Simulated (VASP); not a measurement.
Runs of VASP 6.6.1 on Ba2CuTeO6. Symmetry: I4/m, No. 87, tetragonal system. Conventional cell: a = 5.590 Å, b = 5.590 Å, c = 8.643 Å, α = 90.00°, β = 90.00°, γ = 90.00°. O (site symmetry m) has 1 Te at 1.95 Å and 1 Cu at 2.01 Å as nearest neighbours. Ba (site symmetry -4) has 12 O at 2.81 to 2.98 Å as nearest neighbours. Te (site symmetry 4/m) is surrounded by 6 O at 1.89 to 1.95 Å. Cu (site symmetry 4/m) has 4 O at 2.01 Å as nearest neighbours. Around O (site symmetry 4) lie 1 Te at 1.89 Å. Measurements of this composition are mostly on another form, of space group No. 2.

```csv
task,level,potentials or basis,cell,cutoff (eV),smearing,gap on the mesh (eV),pressure (GPa),largest force (eV/Å)
single point,PBE+D2,"VASP PAW PBE potentials, release 64 (Ba_sv, Te, Cu, O)",volume scaled by 0.92,500,tetrahedron,none,19.1,(a)
single point,PBE,"VASP PAW PBE potentials, release 64 (O, Ba_sv, Te, Cu)",as given,500,gaussian 0.02 eV,none,7.8,0.99
optical spectrum,PBE+TS,"VASP PAW PBE potentials, release 64 (Ba_sv_GW, Te_GW, Cu_GW, O_GW)",as given,550,tetrahedron,none,1.3,0.89
single point,PBE,"VASP PAW PBE potentials, release 64 (Ba_sv, Te, Cu, O)",as given,500,gaussian 0.02 eV,none,7.8,0.99
```

Alike in all rows: no spin polarisation; k mesh 7 × 7 × 7.

Fill in the values left out.

(a) 2.35.

Caveats: an odd number of electrons without spin polarisation forces a metal; a magnetic or distorted state may lie lower; the run has no spin polarisation; semilocal functionals often make such compounds metallic where correlation or magnetic order opens a gap, which also shifts bond lengths; atom-pairwise D2, TS and ULG terms overbind metals (some runs); pairwise dispersion overbinds metals, which lowers pressure and volume (some runs); tetrahedron occupations give inexact forces and stress in metals (some runs).

A k mesh can miss the band edges, and the runs leave out spin-orbit coupling on Ba, Te.

A gap of «none» marks a metal or a gap under the smearing width.

Run times: 4 timed runs behind this (inputs of 10 atoms) took 4.4 to 15 min of wall time each, on one MPI rank of Intel Xeon 6975P-C (Granite Rapids). For example: PBE+D2 single point, 4.4 min; PBE single point (2 runs), 12 to 15 min each. Launch command of the longest: `mpirun -np 1 vasp_std > vasp.out`. The times give a sense of scale, and aren't a controlled comparison. The hosts were shared with other jobs, which can slow a run.
